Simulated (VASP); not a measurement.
# P2W (C2/m) in VASP: relaxation of cell and atoms with PBEsol

Aim: the relaxation of cell and atoms of P2W with PBEsol.

Everything below comes from runs of VASP 6.6.1. Logs are shortened: lines on timing, memory, paths and dates and some standing lists are left out, and cuts for length are marked.

### 1 The cell of the first run

The structure is monoclinic, space group C2/m (No. 12). Conventional cell: a = 8.576 Å, b = 3.196 Å, c = 7.533 Å, α = 90.00°, β = 119.37°, γ = 90.00°. Within 2.9 Å of P (site symmetry m) lie 3 P at 2.21 to 2.66 Å and 3 W at 2.48 to 2.50 Å. P (site symmetry m) has 5 W at 2.52 to 2.66 Å and 7 P at 2.78 to 3.23 Å within 3.3 Å. Within 3.3 Å of W (site symmetry m) lie 8 P at 2.48 to 2.66 Å and 3 W at 2.96 to 3.20 Å.

### 2 Relaxation of cell and atoms, PBEsol

INCAR

```
SYSTEM = P2W
  PREC = Accurate
  ENCUT = 600
  EDIFF = 1E-7
  ISMEAR = 0
  SIGMA = 0.05
  LREAL = .FALSE.
  LASPH = .TRUE.
  NELM = 100
  ALGO = Normal
  ISIF = 3
  LWAVE = .FALSE.
  LCHARG = .FALSE.
  GGA = PS
  IBRION = 2
  NSW = 80
  EDIFFG = -0.01
```

KPOINTS

```
Automatic mesh
0
G
  8 8 4
  0 0 0
```

POSCAR

```
P2W
1.0
    4.2880958163     -1.5981985348      0.0000000000
    4.2880958163      1.5981985348      0.0000000000
   -3.6941592320      0.0000000000      6.5649132605
P W
4 2
Direct
    0.1380000000      0.1380000000      0.0241000000
    0.8620000000      0.8620000000      0.9759000000
    0.5988000000      0.5988000000      0.3968000000
    0.4012000000      0.4012000000      0.6032000000
    0.8418000000      0.8418000000      0.2935000000
    0.1582000000      0.1582000000      0.7065000000
```

Potentials or basis: VASP PAW PBE potentials, release 64 (P, W_sv).

On the command line:

```console
cat potpaw_PBE.64/P/POTCAR potpaw_PBE.64/W_sv/POTCAR > POTCAR
mpirun -np 1 vasp_std > vasp.out
```

OUTCAR:

```text
SYSTEM = P2W
   PREC = Accurate
   ENCUT = 600
   EDIFF = 1E-7
   ISMEAR = 0
   LREAL = .FALSE.
   LASPH = .TRUE.
   NELM = 100
   ISIF = 3
   GGA = PS
   IBRION = 2
   NSW = 80
   EDIFFG = -0.01

 ion  position               nearest neighbor table
   1  0.138  0.138  0.024-   2 2.21   6 2.48   5 2.50   5 2.50   2 2.66   2 2.66
   2  0.862  0.862  0.976-   1 2.21   5 2.48   6 2.50   6 2.50   1 2.66   1 2.66
   3  0.599  0.599  0.397-   5 2.52   5 2.52   5 2.56   6 2.66   6 2.66   4 2.78   4 2.78   4 2.81

   4  0.401  0.401  0.603-   6 2.52   6 2.52   6 2.56   5 2.66   5 2.66   3 2.78   3 2.78   3 2.81

   5  0.842  0.842  0.294-   2 2.48   1 2.50   1 2.50   3 2.52   3 2.52   3 2.56   4 2.66   4 2.66
                             6 2.96
   6  0.158  0.158  0.706-   1 2.48   2 2.50   2 2.50   4 2.52   4 2.52   4 2.56   3 2.66   3 2.66
                             5 2.96

  LATTYP: Found a base centered monoclinic cell.
 ALAT       =     8.5761916326
 B/A-ratio  =     0.3727058823
 C/A-ratio  =     0.8783526892
 COS(beta)  =    -0.4904019623

  Lattice vectors:

 A1 = (   4.2880958163,  -1.5981985348,   0.0000000000)
 A2 = (   4.2880958163,   1.5981985348,   0.0000000000)
 A3 = (  -3.6941592320,   0.0000000000,   6.5649132605)

Analysis of symmetry for initial positions (statically):
=====================================================================
 Subroutine PRICEL returns:
 Original cell was already a primitive cell.

 Routine SETGRP: Setting up the symmetry group for a
 base centered monoclinic supercell.

 Subroutine GETGRP returns: Found  4 space group operations
 (whereof  4 operations were pure point group operations)
 out of a pool of  4 trial point group operations.

The static configuration has the point symmetry C_2h.

Analysis of symmetry for dynamics (positions and initial velocities):
=====================================================================
 Subroutine PRICEL returns:
 Original cell was already a primitive cell.

 Routine SETGRP: Setting up the symmetry group for a
 base centered monoclinic supercell.

 Subroutine GETGRP returns: Found  4 space group operations
 (whereof  4 operations were pure point group operations)
 out of a pool of  4 trial point group operations.

The dynamic configuration has the point symmetry C_2h.

 Subroutine INISYM returns: Found  4 space group operations
 (whereof  4 operations are pure point group operations),
 and found     1 'primitive' translations

----------------------------------------------------------------------------------------

                                     Primitive cell

  volume of cell :      89.9817

  direct lattice vectors                    reciprocal lattice vectors
     4.288095816 -1.598198535  0.000000000     0.116601872 -0.312852245  0.065613339
     4.288095816  1.598198535  0.000000000     0.116601872  0.312852245  0.065613339
    -3.694159232  0.000000000  6.564913261     0.000000000  0.000000000  0.152324937

  length of vectors
     4.576243469  4.576243469  7.532920984     0.340261127  0.340261127  0.152324937

  position of ions in fractional coordinates (direct lattice)
     0.138000000  0.138000000  0.024100000
     0.862000000  0.862000000  0.975900000
     0.598800000  0.598800000  0.396800000
     0.401200000  0.401200000  0.603200000
     0.841800000  0.841800000  0.293500000
     0.158200000  0.158200000  0.706500000

  ion indices of the primitive-cell ions
   primitive index   ion index
                 1           1
                 2           2
                 3           3
                 4           4
                 5           5
                 6           6

----------------------------------------------------------------------------------------

 KPOINTS: Automatic mesh

Automatic generation of k-mesh.
 Grid dimensions read from file:
 generate k-points for:    8    8    4

 Generating k-lattice:

  Cartesian coordinates                     Fractional coordinates (reciprocal lattice)
     0.014575234 -0.039106531  0.008201667     0.125000000 -0.000000000  0.000000000
     0.014575234  0.039106531  0.008201667    -0.000000000  0.125000000  0.000000000
     0.000000000  0.000000000  0.038081234     0.000000000  0.000000000  0.250000000

  Length of vectors
     0.042532641  0.042532641  0.038081234

  Shift w.r.t. Gamma in fractional coordinates (k-lattice)
     0.000000000  0.000000000  0.000000000

 Subroutine IBZKPT returns following result:
 ===========================================

 Found     78 irreducible k-points:

 Following reciprocal coordinates:
            Coordinates               Weight
  0.000000  0.000000  0.000000      1.000000
  0.125000 -0.000000  0.000000      4.000000
  0.250000 -0.000000  0.000000      4.000000
  0.375000 -0.000000 -0.000000      4.000000
  0.500000 -0.000000  0.000000      2.000000
  0.125000  0.125000  0.000000      2.000000
[... 16 lines left out ...]
  0.125000 -0.000000  0.250000      4.000000
  0.250000 -0.000000  0.250000      4.000000
 [... further k-points ...]
   k-points           NKPTS =     78   k-points in BZ     NKDIM =     78   number of bands    NBANDS=     28
   number of dos      NEDOS =    301   number of ions     NIONS =      6
   total plane-waves  NPLWV =  96000
   dimension x,y,z NGX =    40 NGY =   40 NGZ =   60
   dimension x,y,z NGXF=    80 NGYF=   80 NGZF=  120
   ions per type =               4   2
   NGX,Y,Z   is equivalent  to a cutoff of  14.53, 14.53, 13.24 a.u.
   NGXF,Y,Z  is equivalent  to a cutoff of  29.06, 29.06, 26.48 a.u.
 SYSTEM =  P2W
   PREC   = accura    normal or accurate (medium, high low for compatibility)
   ISTART =      0    job   : 0-new  1-cont  2-samecut
   ICHARG =      2    charge: 1-file 2-atom 10-const
   ISPIN  =      1    spin polarized calculation?
   LNONCOLLINEAR =      F non collinear calculations
   LSORBIT =      F    spin-orbit coupling
   LASPH  =      T    aspherical Exc in radial PAW
   ENCUT  =  600.0 eV  44.10 Ry    6.64 a.u.   9.14  9.14 15.05*2*pi/ulx,y,z
   NELM   =    100;   NELMIN=  2; NELMDL= -5     # of ELM steps
   EDIFF  = 0.1E-06   stopping-criterion for ELM
   LREAL  =      F    real-space projection
   EDIFFG = -.1E-01   stopping-criterion for IOM
   NSW    =     80    number of steps for IOM
   IBRION =      2    ionic relax: 0-MD 1-quasi-New 2-CG
   NFREE  =      1    steps in history (QN), initial steepest desc. (CG)
   ISIF   =      3    stress and relaxation
   ISYM   =      2    0-nonsym 1-usesym 2-fastsym
   POTIM  = 0.5000    time-step for ionic-motion
   TEBEG  =    0.0;   TEEND  =   0.0 temperature during run
   PSTRESS=    0.0 pullay stress
   NELECT =      48.0000    total number of electrons
   NUPDOWN=      -1.0000    fix difference up-down
   EMIN   =  10.00;   EMAX   =-10.00  energy-range for DOS
   EFERMI =   0.00;   METHOD = LEGACY
   ISMEAR =     0;   SIGMA  =   0.05  broadening in eV -4-tet -1-fermi 0-gaus
   EFERMI_NEDOS =   21; number of points for ismear=-14 and -15
   IALGO  =     38    algorithm
   IMIX   =      4    mixing-type and parameters
     AMIX     =   0.40;   BMIX     =  1.00
     AMIX_MAG =   1.60;   BMIX_MAG =  1.00
  volume/ion in A,a.u.               =      15.00       101.20
  Fermi-wavevector in a.u.,A,eV,Ry     =   1.327712  2.509012 23.984607  1.762819
  Thomas-Fermi vector in A             =   2.457004
   LORBIT       =      0    0 simple, 1 ext, 2 COOP (PROOUT), +10 PAW based schemes
   GGA     = PS    functional components
   LHFCALC =     F    Hartree Fock is set to
   AEXX    =    0.0000 exact exchange contribution
   IVDW    =     0    specifies the selected vdW correction
   LEPSILON=     F    determine dielectric tensor
   LRPA    =     F    only Hartree local field effects (RPA)
 conjugate gradient relaxation of ions
 non-spin polarized calculation
 Gauss-broadening in eV      SIGMA  =   0.05
  energy-cutoff  :      600.00
  volume of cell :       89.98
 maximum number of plane-waves:      3034
 NGX is ok and might be reduce to    40
   NGX = 19   NGY = 19   NGZ = 31

--------------------------------------- Ionic step        1  -------------------------------------------

 number of electron      48.0000000 magnetization

 Free energy of the ion-electron system (eV)
  ---------------------------------------------------
  ext. energy  EPLUGINS =         0.00000000
  ---------------------------------------------------
  free energy    TOTEN  =       -53.39993400 eV

  energy without entropy =      -53.39764507  energy(sigma->0) =      -53.39878954

------------------------ aborting loop because EDIFF is reached ----------------------------------------

  FORCE on cell =-STRESS in cart. coord.  units (eV):
  Direction    XX          YY          ZZ          XY          YZ          ZX
  --------------------------------------------------------------------------------------
  -------------------------------------------------------------------------------------
  Total       -4.3843865     -3.8027909     -4.2366179      0.0000000      0.0000000      0.0404117
  in kB      -78.0665917    -67.7109385    -75.4354840      0.0000000      0.0000000      0.7195545
  external PRESSURE =     -73.7376714 kB  Pullay stress =       0.0000000 kB
[... 101 lines left out ...]
  FREE ENERGIE OF THE ION-ELECTRON SYSTEM (eV)
  ---------------------------------------------------
  free  energy   TOTEN  =       -53.4771207673 eV

  energy  without entropy=      -53.4747572481  energy(sigma->0) =      -53.47593901

[... ionic steps 4 to 7 ...]

--------------------------------------- Ionic step        8  -------------------------------------------

 number of electron      48.0000001 magnetization

------------------------ aborting loop because EDIFF is reached ----------------------------------------

  FORCE on cell =-STRESS in cart. coord.  units (eV):
  Direction    XX          YY          ZZ          XY          YZ          ZX
  --------------------------------------------------------------------------------------
  -------------------------------------------------------------------------------------
  Total       -0.0924686      0.0956130     -0.0176498      0.0000000      0.0000000     -0.0556464
  in kB       -1.7094174      1.7675472     -0.3262826      0.0000000      0.0000000     -1.0287044
  external PRESSURE =      -0.0893843 kB  Pullay stress =       0.0000000 kB
[... 65 lines left out ...]
  energy  without entropy=      -53.4793842325  energy(sigma->0) =      -53.48051266

--------------------------------------- Ionic step       10  -------------------------------------------

 number of electron      48.0000001 magnetization

 Free energy of the ion-electron system (eV)
  ---------------------------------------------------
  ext. energy  EPLUGINS =         0.00000000
  ---------------------------------------------------
  free energy    TOTEN  =       -53.48171408 eV

  energy without entropy =      -53.47948081  energy(sigma->0) =      -53.48059744

 E-fermi :  10.8667     XC(G=0): -12.3591

 val. band max:       10.8568616690   @ k =   0.3750   0.3750  -0.0000
 cond. band min:      10.8684016718   @ k =   0.3750   0.2500   0.0000
 fundamental gap:      0.0115400028
 Fermi energy:        10.8666998376

 k-point     1 :       0.0000    0.0000    0.0000
  band No.  band energies     occupation
      1     -63.3157      2.00000
      2     -63.3020      2.00000
      3     -27.8062      2.00000
      4     -27.5668      2.00000
      5     -27.5620      2.00000
      6     -27.5361      2.00000
[... 733 lines left out ...]
     27      12.8177      0.00000
     28      13.4331      0.00000

 [... further k-points ...]

------------------------ aborting loop because EDIFF is reached ----------------------------------------

  FORCE on cell =-STRESS in cart. coord.  units (eV):
  Direction    XX          YY          ZZ          XY          YZ          ZX
  --------------------------------------------------------------------------------------
  -------------------------------------------------------------------------------------
  Total        0.0235492      0.0234673     -0.0366897      0.0000000      0.0000000      0.0144665
  in kB        0.4353552      0.4338405     -0.6782839      0.0000000      0.0000000      0.2674431
  external PRESSURE =       0.0636373 kB  Pullay stress =       0.0000000 kB
[... 21 lines left out ...]
  FREE ENERGIE OF THE ION-ELECTRON SYSTEM (eV)
  ---------------------------------------------------
  free  energy   TOTEN  =       -53.4817140757 eV

  energy  without entropy=      -53.4794808088  energy(sigma->0) =      -53.48059744

 reached required accuracy - stopping structural energy minimisation
```

It took 18 min on 1 thread of Intel Xeon 6975P-C (Granite Rapids), shared host; peak memory 0.44 GiB.

What came out:

| Quantity | Value |
| --- | --- |
| Free energy | -53.4817 eV |
| Relaxed volume | 14.44 Å³/atom |
| Relaxed cell | a = 4.514 Å, b = 4.514 Å, c = 7.455 Å, α = 117.25°, β = 117.25°, γ = 40.83° |
| Space group after relaxing (to 0.05 Å) | C2/m (No. 12) |
| Energy gained by relaxing | 13.6 meV/atom |
| Ionic steps | 10 |
| Pressure after relaxing | 0.0 GPa |
| Largest force after relaxing | 0.005 eV/Å |
| Band gap on the k mesh | zero (band 24 reaches 11.17 eV, above the bottom of band 25 at 10.51 eV) |

Forces in eV/Å, atoms in the order of the input:
```
P   -0.002  0.000  0.003
P    0.002  0.000 -0.003
P    0.004  0.000  0.003
P   -0.004  0.000 -0.003
W   -0.003  0.000  0.001
W    0.003  0.000 -0.001
```

The path:
```csv
step,energy change (eV),largest force (eV/Å),pressure (GPa),volume (Å³)
1,0.0000,0.1929,-7.37,89.98
2,0.2024,0.6769,16.79,81.29
3,-0.0772,0.1855,-0.18,86.87
4,-0.0772,0.1890,-0.03,86.81
5,-0.0804,0.0839,0.03,86.67
6,-0.0804,0.0907,0.04,86.65
7,-0.0813,0.0476,0.02,86.66
8,-0.0816,0.0540,-0.01,86.67
9,-0.0817,0.0315,0.01,86.66
10,-0.0818,0.0051,0.01,86.66
```

Final structure:
```
P W
1.0
     4.23071   -1.57458    0.00076
     4.23071    1.57458    0.00076
    -3.64358    0.00000    6.50417
P W
4 2
Direct
  0.13849 0.13849 0.02469
  0.86151 0.86151 0.97531
  0.60124 0.60124 0.39950
  0.39876 0.39876 0.60050
  0.84227 0.84227 0.29362
  0.15773 0.15773 0.70638
```

Levels at points of the mesh, in eV from the Fermi level:
```
           k point  band 22  band 23  band 24  band 25  band 26  band 27
(0.00, 0.00, 0.00)    -2.21    -1.89    -0.34     0.42     1.08     1.75
(0.50, 0.00, 0.00)    -2.89    -1.97     0.30     1.61     1.71     2.05
(0.50, 0.50, 0.00)    -1.16    -1.05    -0.46    -0.29     1.49     1.95
(0.00, 0.00, 0.50)    -1.55    -1.44    -1.07     1.45     1.74     2.07
(0.50, 0.00, 0.50)    -2.76    -1.83    -0.99     0.69     1.38     2.20
(0.50, 0.50, 0.50)    -1.95    -0.99    -0.48     0.60     1.12     1.21
```

Caveat: the PAW data sets were made with another functional, which shifts forces and pressure a little; spin-orbit coupling is left out, which moves the levels of the heavy elements.
